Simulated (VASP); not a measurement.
# Ga3Pt2 (P-3m1) in VASP: further runs

The runs below take Ga3Pt2 through single point, with r2SCAN.

All numbers are computed with VASP 6.6.1; they aren't measurements. Logs are shortened: lines on timing, memory, paths and dates and some standing lists are left out, and cuts for length are marked.

## (1) The cell of the first run

It takes space group P-3m1 (No. 164, trigonal). The conventional cell has a = 4.263 Å, b = 4.263 Å, c = 5.305 Å, α = 90.00°, β = 90.00°, γ = 120.00°. Within 3.5 Å of Ga (site symmetry -3m) lie 6 Pt at 2.62 Å and 6 Ga at 3.10 Å. Ga (site symmetry 3m) has 5 Pt at 2.53 to 2.78 Å and 6 Ga at 2.90 to 3.10 Å within 3.3 Å. Within 3.3 Å of Pt (site symmetry 3m) lie 8 Ga at 2.53 to 2.78 Å and 3 Pt at 3.03 Å.

## (2) Single point, r2SCAN

POSCAR

```
Ga3Pt2
1.0
    4.2628732083     -0.0000000029      0.0000000000
   -2.1314366016      3.6917564929      0.0000000000
    0.0000000000      0.0000000000      5.3052599000
Ga Pt
3 2
Direct
    0.0000000000      0.0000000000      0.0000000000
    0.3333333333      0.6666666667      0.6437297217
    0.6666666667      0.3333333333      0.3562702783
    0.3333333333      0.6666666667      0.1672228988
    0.6666666667      0.3333333333      0.8327771012
```

INCAR.step1

```
PREC = Accurate ; ENCUT = 520
ISMEAR = -1 ; SIGMA = 0.1
LREAL = F ; LASPH = T
NELM = 80 ; NBANDS = 38
GGA = PE ; ALGO = Normal
EDIFF = 1E-4 ; LWAVE = T
LCHARG = F
```

INCAR.step2

```
PREC = Accurate ; ENCUT = 520
EDIFF = 1E-6 ; ISMEAR = -1
SIGMA = 0.1 ; LREAL = F
LASPH = T ; NELM = 80
ALGO = Normal ; ISIF = 2
LWAVE = F ; LCHARG = F
METAGGA = R2SCAN ; LMIXTAU = T
NBANDS = 38 ; ISTART = 1
```

KPOINTS

```
Automatic mesh
0
Gamma
  9 9 7
```

Potentials or basis: VASP PAW PBE potentials, release 64 (Ga_d, Pt).

Command:

```
> cat potpaw_PBE.64/Ga_d/POTCAR potpaw_PBE.64/Pt/POTCAR > POTCAR
> cp INCAR.step1 INCAR
> mpirun -np 1 vasp_std > vasp.out
> cp INCAR.step2 INCAR
> mpirun -np 1 vasp_std > vasp.out
```

OUTCAR:

```text
PREC = Accurate
   ENCUT = 520
   EDIFF = 1E-6
   ISMEAR = -1
   LREAL = F
   LASPH = T
   NELM = 80
   ISIF = 2
   METAGGA = R2SCAN
   ISTART = 1

 ion  position               nearest neighbor table
   1  0.000  0.000  0.000-   4 2.62   5 2.62   4 2.62   5 2.62   5 2.62   4 2.62
   2  0.333  0.667  0.644-   4 2.53   5 2.66   5 2.66   5 2.66   4 2.78   3 2.90   3 2.90   3 2.90

   3  0.667  0.333  0.356-   5 2.53   4 2.66   4 2.66   4 2.66   5 2.78   2 2.90   2 2.90   2 2.90

   4  0.333  0.667  0.167-   2 2.53   1 2.62   1 2.62   1 2.62   3 2.66   3 2.66   3 2.66   2 2.78
                             5 3.03   5 3.03   5 3.03
   5  0.667  0.333  0.833-   3 2.53   1 2.62   1 2.62   1 2.62   2 2.66   2 2.66   2 2.66   3 2.78
                             4 3.03   4 3.03   4 3.03

  LATTYP: Found a hexagonal cell.
 ALAT       =     4.2628732083
 C/A-ratio  =     1.2445267876

  Lattice vectors:

 A1 = (   4.2628732083,  -0.0000000029,   0.0000000000)
 A2 = (  -2.1314366016,   3.6917564929,   0.0000000000)
 A3 = (   0.0000000000,   0.0000000000,   5.3052599000)

Analysis of symmetry for initial positions (statically):
=====================================================================
 Subroutine PRICEL returns:
 Original cell was already a primitive cell.

 Routine SETGRP: Setting up the symmetry group for a
 hexagonal supercell.

 Subroutine GETGRP returns: Found 12 space group operations
 (whereof 12 operations were pure point group operations)
 out of a pool of 24 trial point group operations.

The static configuration has the point symmetry D_3d.

Analysis of symmetry for dynamics (positions and initial velocities):
=====================================================================
 Subroutine PRICEL returns:
 Original cell was already a primitive cell.

 Routine SETGRP: Setting up the symmetry group for a
 hexagonal supercell.

 Subroutine GETGRP returns: Found 12 space group operations
 (whereof 12 operations were pure point group operations)
 out of a pool of 24 trial point group operations.

The dynamic configuration has the point symmetry D_3d.

 Subroutine INISYM returns: Found 12 space group operations
 (whereof 12 operations are pure point group operations),
 and found     1 'primitive' translations

----------------------------------------------------------------------------------------

                                     Primitive cell

  volume of cell :      83.4915

  direct lattice vectors                    reciprocal lattice vectors
     4.262873208 -0.000000003  0.000000000     0.234583566  0.135436885  0.000000000
    -2.131436602  3.691756493  0.000000000     0.000000000  0.270873770  0.000000000
     0.000000000  0.000000000  5.305259900     0.000000000  0.000000000  0.188492179

  length of vectors
     4.262873208  4.262873208  5.305259900     0.270873770  0.270873770  0.188492179

  position of ions in fractional coordinates (direct lattice)
     0.000000000  0.000000000  0.000000000
     0.333333333  0.666666667  0.643729722
     0.666666667  0.333333333  0.356270278
     0.333333333  0.666666667  0.167222899
     0.666666667  0.333333333  0.832777101

  ion indices of the primitive-cell ions
   primitive index   ion index
                 1           1
                 2           2
                 3           3
                 4           4
                 5           5

----------------------------------------------------------------------------------------

 KPOINTS: Automatic mesh

Automatic generation of k-mesh.
 Grid dimensions read from file:
 generate k-points for:    9    9    7

 Generating k-lattice:

  Cartesian coordinates                     Fractional coordinates (reciprocal lattice)
     0.026064841  0.015048543  0.000000000     0.111111111  0.000000000  0.000000000
     0.000000000  0.030097086  0.000000000    -0.000000000  0.111111111  0.000000000
     0.000000000  0.000000000  0.026927454     0.000000000  0.000000000  0.142857143

  Length of vectors
     0.030097086  0.030097086  0.026927454

  Shift w.r.t. Gamma in fractional coordinates (k-lattice)
     0.000000000  0.000000000  0.000000000

 Subroutine IBZKPT returns following result:
 ===========================================

 Found     69 irreducible k-points:

 Following reciprocal coordinates:
            Coordinates               Weight
  0.000000  0.000000  0.000000      1.000000
  0.111111  0.000000  0.000000      6.000000
  0.222222  0.000000  0.000000      6.000000
  0.333333  0.000000  0.000000      6.000000
  0.444444  0.000000  0.000000      6.000000
  0.111111  0.111111  0.000000      6.000000
[... 16 lines left out ...]
  0.222222  0.111111  0.142857     12.000000
 -0.111111  0.333333  0.142857     12.000000
 [... further k-points ...]
   k-points           NKPTS =     69   k-points in BZ     NKDIM =     69   number of bands    NBANDS=     38
   number of dos      NEDOS =    301   number of ions     NIONS =      5
   total plane-waves  NPLWV =  40960
   dimension x,y,z NGX =    32 NGY =   32 NGZ =   40
   dimension x,y,z NGXF=    64 NGYF=   64 NGZF=   80
   ions per type =               3   2
   NGX,Y,Z   is equivalent  to a cutoff of  12.48, 12.48, 12.53 a.u.
   NGXF,Y,Z  is equivalent  to a cutoff of  24.96, 24.96, 25.07 a.u.
 SYSTEM =  unknown system
   PREC   = accura    normal or accurate (medium, high low for compatibility)
   ISTART =      1    job   : 0-new  1-cont  2-samecut
   ICHARG =      0    charge: 1-file 2-atom 10-const
   ISPIN  =      1    spin polarized calculation?
   LNONCOLLINEAR =      F non collinear calculations
   LSORBIT =      F    spin-orbit coupling
   LASPH  =      T    aspherical Exc in radial PAW
   ENCUT  =  520.0 eV  38.22 Ry    6.18 a.u.   7.93  7.93  9.86*2*pi/ulx,y,z
   NELM   =     80;   NELMIN=  2; NELMDL=  0     # of ELM steps
   EDIFF  = 0.1E-05   stopping-criterion for ELM
   LREAL  =      F    real-space projection
   EDIFFG = 0.1E-04   stopping-criterion for IOM
   NSW    =      0    number of steps for IOM
   IBRION =     -1    ionic relax: 0-MD 1-quasi-New 2-CG
   NFREE  =      0    steps in history (QN), initial steepest desc. (CG)
   ISIF   =      2    stress and relaxation
   ISYM   =      2    0-nonsym 1-usesym 2-fastsym
   POTIM  = 0.5000    time-step for ionic-motion
   TEBEG  =    0.0;   TEEND  =   0.0 temperature during run
   PSTRESS=    0.0 pullay stress
   NELECT =      59.0000    total number of electrons
   NUPDOWN=      -1.0000    fix difference up-down
   EMIN   =  10.00;   EMAX   =-10.00  energy-range for DOS
   EFERMI =   0.00;   METHOD = LEGACY
   ISMEAR =    -1;   SIGMA  =   0.10  broadening in eV -4-tet -1-fermi 0-gaus
   EFERMI_NEDOS =   21; number of points for ismear=-14 and -15
   IALGO  =     38    algorithm
   IMIX   =      4    mixing-type and parameters
     AMIX     =   0.40;   BMIX     =  1.00
     AMIX_MAG =   1.60;   BMIX_MAG =  1.00
  volume/ion in A,a.u.               =      16.70       112.69
  Fermi-wavevector in a.u.,A,eV,Ry     =   1.458181  2.755563 28.929960  2.126292
  Thomas-Fermi vector in A             =   2.574896
   LORBIT       =      0    0 simple, 1 ext, 2 COOP (PROOUT), +10 PAW based schemes
   METAGGA = R2SCAN    functional components
   LHFCALC =     F    Hartree Fock is set to
   AEXX    =    0.0000 exact exchange contribution
   IVDW    =     0    specifies the selected vdW correction
   LEPSILON=     F    determine dielectric tensor
   LRPA    =     F    only Hartree local field effects (RPA)
 non-spin polarized calculation
  energy-cutoff  :      520.00
  volume of cell :       83.49
 maximum number of plane-waves:      2271
   NGX = 15   NGY = 15   NGZ = 19

 number of electron      58.9999993 magnetization

 Free energy of the ion-electron system (eV)
  ---------------------------------------------------
  ext. energy  EPLUGINS =         0.00000000
  ---------------------------------------------------
  free energy    TOTEN  =      -140.57117199 eV

  energy without entropy =     -140.53738144  energy(sigma->0) =     -140.55427671

 E-fermi :   7.8893     XC(G=0): -13.1353

 val. band max:        7.8642306888   @ k =   0.0000   0.1111   0.2857
 cond. band min:       7.9205044425   @ k =   0.2222   0.0000   0.0000
 fundamental gap:      0.0562737537
 Fermi energy:         7.8893010299

 k-point     1 :       0.0000    0.0000    0.0000
  band No.  band energies     occupation
      1      -7.8801      2.00000
      2      -7.8800      2.00000
      3      -7.8318      2.00000
      4      -7.8091      2.00000
      5      -7.8091      2.00000
      6      -7.7457      2.00000
[... 30 lines left out ...]
     37      13.5211      0.00000
     38      15.4389      0.00000

 k-point     2 :       0.1111    0.0000    0.0000
  band No.  band energies     occupation
      1      -7.8739      2.00000
      2      -7.8689      2.00000
      3      -7.8342      2.00000
      4      -7.8175      2.00000
      5      -7.8082      2.00000
      6      -7.7381      2.00000
[... 30 lines left out ...]
     37      13.5943      0.00000
     38      14.5030      0.00000

 k-point     3 :       0.2222    0.0000    0.0000
  band No.  band energies     occupation
      1      -7.8574      2.00000
      2      -7.8479      2.00000
      3      -7.8383      2.00000
      4      -7.8252      2.00000
      5      -7.8050      2.00000
      6      -7.7249      2.00000
[... 30 lines left out ...]
     37      14.0863      0.00000
     38      14.8236      0.00000

 k-point     4 :       0.3333    0.0000    0.0000
  band No.  band energies     occupation
      1      -7.8673      2.00000
      2      -7.8370      2.00000
      3      -7.8216      2.00000
      4      -7.8079      2.00000
      5      -7.7986      2.00000
      6      -7.7203      2.00000
[... 30 lines left out ...]
     37      14.4194      0.00000
     38      16.1122      0.00000
[... 703 lines left out ...]
      4      -7.8222      2.00000
      5      -7.8061      2.00000
      6      -7.7278      2.00000
[... 30 lines left out ...]
     37      14.2316      0.00000
     38      14.8471      0.00000

 k-point    23 :       0.2222    0.1111    0.1429
  band No.  band energies     occupation
      1      -7.8529      2.00000
      2      -7.8459      2.00000
      3      -7.8316      2.00000
      4      -7.8108      2.00000
      5      -7.8012      2.00000
      6      -7.7318      2.00000
[... 30 lines left out ...]
     37      14.4890      0.00000
     38      15.2759      0.00000

 k-point    24 :      -0.1111    0.3333    0.1429
  band No.  band energies     occupation
      1      -7.8556      2.00000
      2      -7.8389      2.00000
      3      -7.8285      2.00000
      4      -7.8107      2.00000
      5      -7.7978      2.00000
      6      -7.7370      2.00000
[... 30 lines left out ...]
     37      14.8551      0.00000
     38      15.3302      0.00000

 [... further k-points ...]

------------------------ aborting loop because EDIFF is reached ----------------------------------------

  FORCE on cell =-STRESS in cart. coord.  units (eV):
  Direction    XX          YY          ZZ          XY          YZ          ZX
  --------------------------------------------------------------------------------------
  -------------------------------------------------------------------------------------
  Total       -1.3525575     -1.3525575     -1.5219472     -0.0000000     -0.0000000      0.0000000
  in kB      -25.9551888    -25.9551888    -29.2057281     -0.0000000     -0.0000000      0.0000000
  external PRESSURE =     -27.0387019 kB  Pullay stress =       0.0000000 kB

 VOLUME and BASIS-vectors are now :
 -----------------------------------------------------------------------------
  energy-cutoff  :      520.00
  volume of cell :       83.49
      direct lattice vectors                 reciprocal lattice vectors
     4.262873208 -0.000000003  0.000000000     0.234583566  0.135436885  0.000000000
    -2.131436602  3.691756493  0.000000000     0.000000000  0.270873770  0.000000000
     0.000000000  0.000000000  5.305259900     0.000000000  0.000000000  0.188492179

 POSITION                                       TOTAL-FORCE (eV/Angst)
 -----------------------------------------------------------------------------------
      0.00000      0.00000      0.00000        -0.000000      0.000000      0.000000
      0.00000      2.46117      3.41515         0.000000     -0.000000     -0.015510
      2.13144      1.23059      1.89011        -0.000000      0.000000      0.015510
      0.00000      2.46117      0.88716        -0.000000     -0.000000      0.001786
      2.13144      1.23059      4.41810        -0.000000      0.000000     -0.001786
 -----------------------------------------------------------------------------------
    total drift:                               -0.000000      0.000000      0.000000

  FREE ENERGIE OF THE ION-ELECTRON SYSTEM (eV)
  ---------------------------------------------------
  free  energy   TOTEN  =      -140.5711719866 eV

  energy  without entropy=     -140.5373814426  energy(sigma->0) =     -140.55427671
```

Wall time 3.6 min (1 thread of Intel Xeon 6975P-C (Granite Rapids), shared host); peak memory 0.33 GiB.

What came out:

```yaml
Free_energy: -140.5712 eV
Pressure: -2.7 GPa
Largest_force: 0.016 eV/Å
Band_gap_on_the_k_mesh: zero (an odd number of electrons rules out a gap without spin polarisation)
```

Forces in eV/Å, atoms in the order of the input:
```
Ga   0.000  0.000  0.000
Ga   0.000  0.000 -0.016
Ga   0.000  0.000  0.016
Pt   0.000  0.000  0.002
Pt   0.000  0.000 -0.002
```

Caveat: the PAW data sets were made with another functional, which shifts forces and pressure a little; spin-orbit coupling is left out, which moves the levels of the heavy elements.

## (3) Single point, r2SCAN

This run uses another cell than the first one, of 17.03 Å³/atom.

POSCAR

```
Ga3Pt2
1.0
    4.2905549806      0.0000000000      0.0000000000
   -2.1452774903      3.7157296095      0.0000000000
    0.0000000000      0.0000000000      5.3397106000
Ga Pt
3 2
Direct
    0.0000000000      0.0000000000      0.0000000000
    0.3333333333      0.6666666667      0.6441292017
    0.6666666667      0.3333333333      0.3558707983
    0.3333333333      0.6666666667      0.1676595026
    0.6666666667      0.3333333333      0.8323404974
```

INCAR.step1

```
  PREC = Accurate
  ENCUT = 520
  ISMEAR = -1
  SIGMA = 0.1
  LREAL = F
  LASPH = T
  NELM = 100
  NBANDS = 38
  GGA = PE
  ALGO = Normal
  EDIFF = 1E-4
  LWAVE = T
  LCHARG = F
```

INCAR.step2

```
  PREC = Accurate
  ENCUT = 520
  EDIFF = 1E-6
  ISMEAR = -1
  SIGMA = 0.1
  LREAL = F
  LASPH = T
  NELM = 100
  ALGO = Normal
  ISIF = 2
  LWAVE = F
  LCHARG = F
  METAGGA = R2SCAN
  LMIXTAU = T
  NBANDS = 38
  ISTART = 1
```

KPOINTS is that of step 2.

Potentials or basis: VASP PAW PBE potentials, release 64 (Ga_d, Pt).

Command:

```
> cat potpaw_PBE.64/Ga_d/POTCAR potpaw_PBE.64/Pt/POTCAR > POTCAR
> cp INCAR.step1 INCAR
> mpirun -np 1 vasp_std > vasp.out
> cp INCAR.step2 INCAR
> mpirun -np 1 vasp_std > vasp.out
```

Run time: 4 min. Hardware: 1 thread of Intel Xeon 6975P-C (Granite Rapids), shared host; peak memory 0.33 GiB.

The run converged. Its results:

```yaml
Free_energy: -140.5301 eV
Pressure: -5.3 GPa
Largest_force: 0.017 eV/Å
Band_gap_on_the_k_mesh: zero (an odd number of electrons rules out a gap without spin polarisation)
```

Forces in eV/Å, atoms in the order of the input:
```
Ga   0.000  0.000  0.000
Ga   0.000  0.000 -0.017
Ga   0.000  0.000  0.017
Pt   0.000  0.000  0.000
Pt   0.000  0.000  0.000
```

Stress tensor (GPa, compression positive):
```
-5.10  0.00  0.00
 0.00 -5.10  0.00
 0.00  0.00 -5.55
```

Levels at points of the mesh, in eV from the Fermi level:
| k point | band 26 | band 27 | band 28 | band 29 | band 30 | band 31 | band 32 | band 33 | band 34 | band 35 |
| --- | --- | --- | --- | --- | --- | --- | --- | --- | --- | --- |
| (0.00, 0.00, 0.00) | -2.54 | -2.18 | -1.80 | 1.88 | 1.93 | 1.93 | 2.33 | 4.29 | 4.29 | 5.33 |

Caveat: the cell stands under tension; the PAW data sets were made with another functional, which shifts forces and pressure a little; spin-orbit coupling is left out, which moves the levels of the heavy elements.

## (4) Single point, r2SCAN

This run uses another cell than the first one, of 16.37 Å³/atom.

POSCAR

```
Ga3Pt2
1.0
    4.2348271751      0.0000000000      0.0000000000
   -2.1174135875      3.6674679143      0.0000000000
    0.0000000000      0.0000000000      5.2703558613
Ga Pt
3 2
Direct
    0.0000000000      0.0000000000      0.0000000000
    0.3333333333      0.6666666667      0.6434010487
    0.6666666667      0.3333333333      0.3565989513
    0.3333333333      0.6666666667      0.1670268097
    0.6666666667      0.3333333333      0.8329731903
```

INCAR.step1

```
SYSTEM = Ga3Pt2
PREC     = Accurate       ! precision mode
ENCUT    = 520            ! plane-wave cutoff, eV
ISMEAR   = -1             ! smearing method
SIGMA    = 0.1            ! smearing width, eV
LREAL    = .False.        ! projectors in reciprocal space
LASPH    = .True.         ! aspherical terms in the spheres
NELM     = 80             ! most SCF steps
NBANDS   = 38             ! bands
GGA      = PE             ! functional
ALGO     = Normal         ! electronic algorithm
EDIFF    = 1E-4           ! SCF threshold, eV
LWAVE    = .True.         ! write WAVECAR
LCHARG   = .False.        ! write CHGCAR
```

INCAR.step2

```
SYSTEM = Ga3Pt2
PREC     = Accurate       ! precision mode
ENCUT    = 520            ! plane-wave cutoff, eV
EDIFF    = 1E-7           ! SCF threshold, eV
ISMEAR   = -1             ! smearing method
SIGMA    = 0.1            ! smearing width, eV
LREAL    = .False.        ! projectors in reciprocal space
LASPH    = .True.         ! aspherical terms in the spheres
NELM     = 80             ! most SCF steps
ALGO     = Normal         ! electronic algorithm
ISIF     = 2              ! what is computed and relaxed
LWAVE    = .False.        ! write WAVECAR
LCHARG   = .False.        ! write CHGCAR
METAGGA  = R2SCAN         ! meta-GGA
LMIXTAU  = .True.       
NBANDS   = 38             ! bands
ISTART   = 1
```

KPOINTS

```
Automatic mesh
0
Gamma
  9 9 6
  0 0 0
```

Command:

```
> cat potpaw_PBE.64/Ga_d/POTCAR potpaw_PBE.64/Pt/POTCAR > POTCAR
> cp INCAR.step1 INCAR
> mpirun -np 1 vasp_std > vasp.out
> cp INCAR.step2 INCAR
> mpirun -np 1 vasp_std > vasp.out
```

Run time: 6.1 min. Hardware: 1 thread of Intel Xeon 6975P-C (Granite Rapids), shared host; peak memory 0.3 GiB.

The run converged. Its results:

* Free energy: -140.5783 eV
* Pressure: 0.2 GPa
* Largest force: 0.016 eV/Å
* Band gap on the k mesh: zero (an odd number of electrons rules out a gap without spin polarisation)

Forces on the atoms (eV/Å):
```
Ga   0.000  0.000  0.000
Ga   0.000  0.000 -0.016
Ga   0.000  0.000  0.016
Pt   0.000  0.000  0.003
Pt   0.000  0.000 -0.003
```

Stress tensor (GPa, compression positive):
```
0.19 0.00 0.00
0.00 0.19 0.00
0.00 0.00 0.28
```

Levels at points of the mesh, in eV from the Fermi level:
| k point | band 26 | band 27 | band 28 | band 29 | band 30 | band 31 | band 32 | band 33 | band 34 | band 35 |
| --- | --- | --- | --- | --- | --- | --- | --- | --- | --- | --- |
| (0.00, 0.00, 0.00) | -2.67 | -2.28 | -1.88 | 1.93 | 1.93 | 1.96 | 2.57 | 4.41 | 4.41 | 5.42 |
| (0.00, 0.00, 0.50) | -2.84 | -2.84 | -0.43 | 2.50 | 2.50 | 2.74 | 3.91 | 4.57 | 4.57 | 4.87 |

Caveat: the PAW data sets were made with another functional, which shifts forces and pressure a little; spin-orbit coupling is left out, which moves the levels of the heavy elements.

(Part 1 of 2 ends here.)

The gap in the log of VASP goes by the Fermi energy; the results here count the filled bands.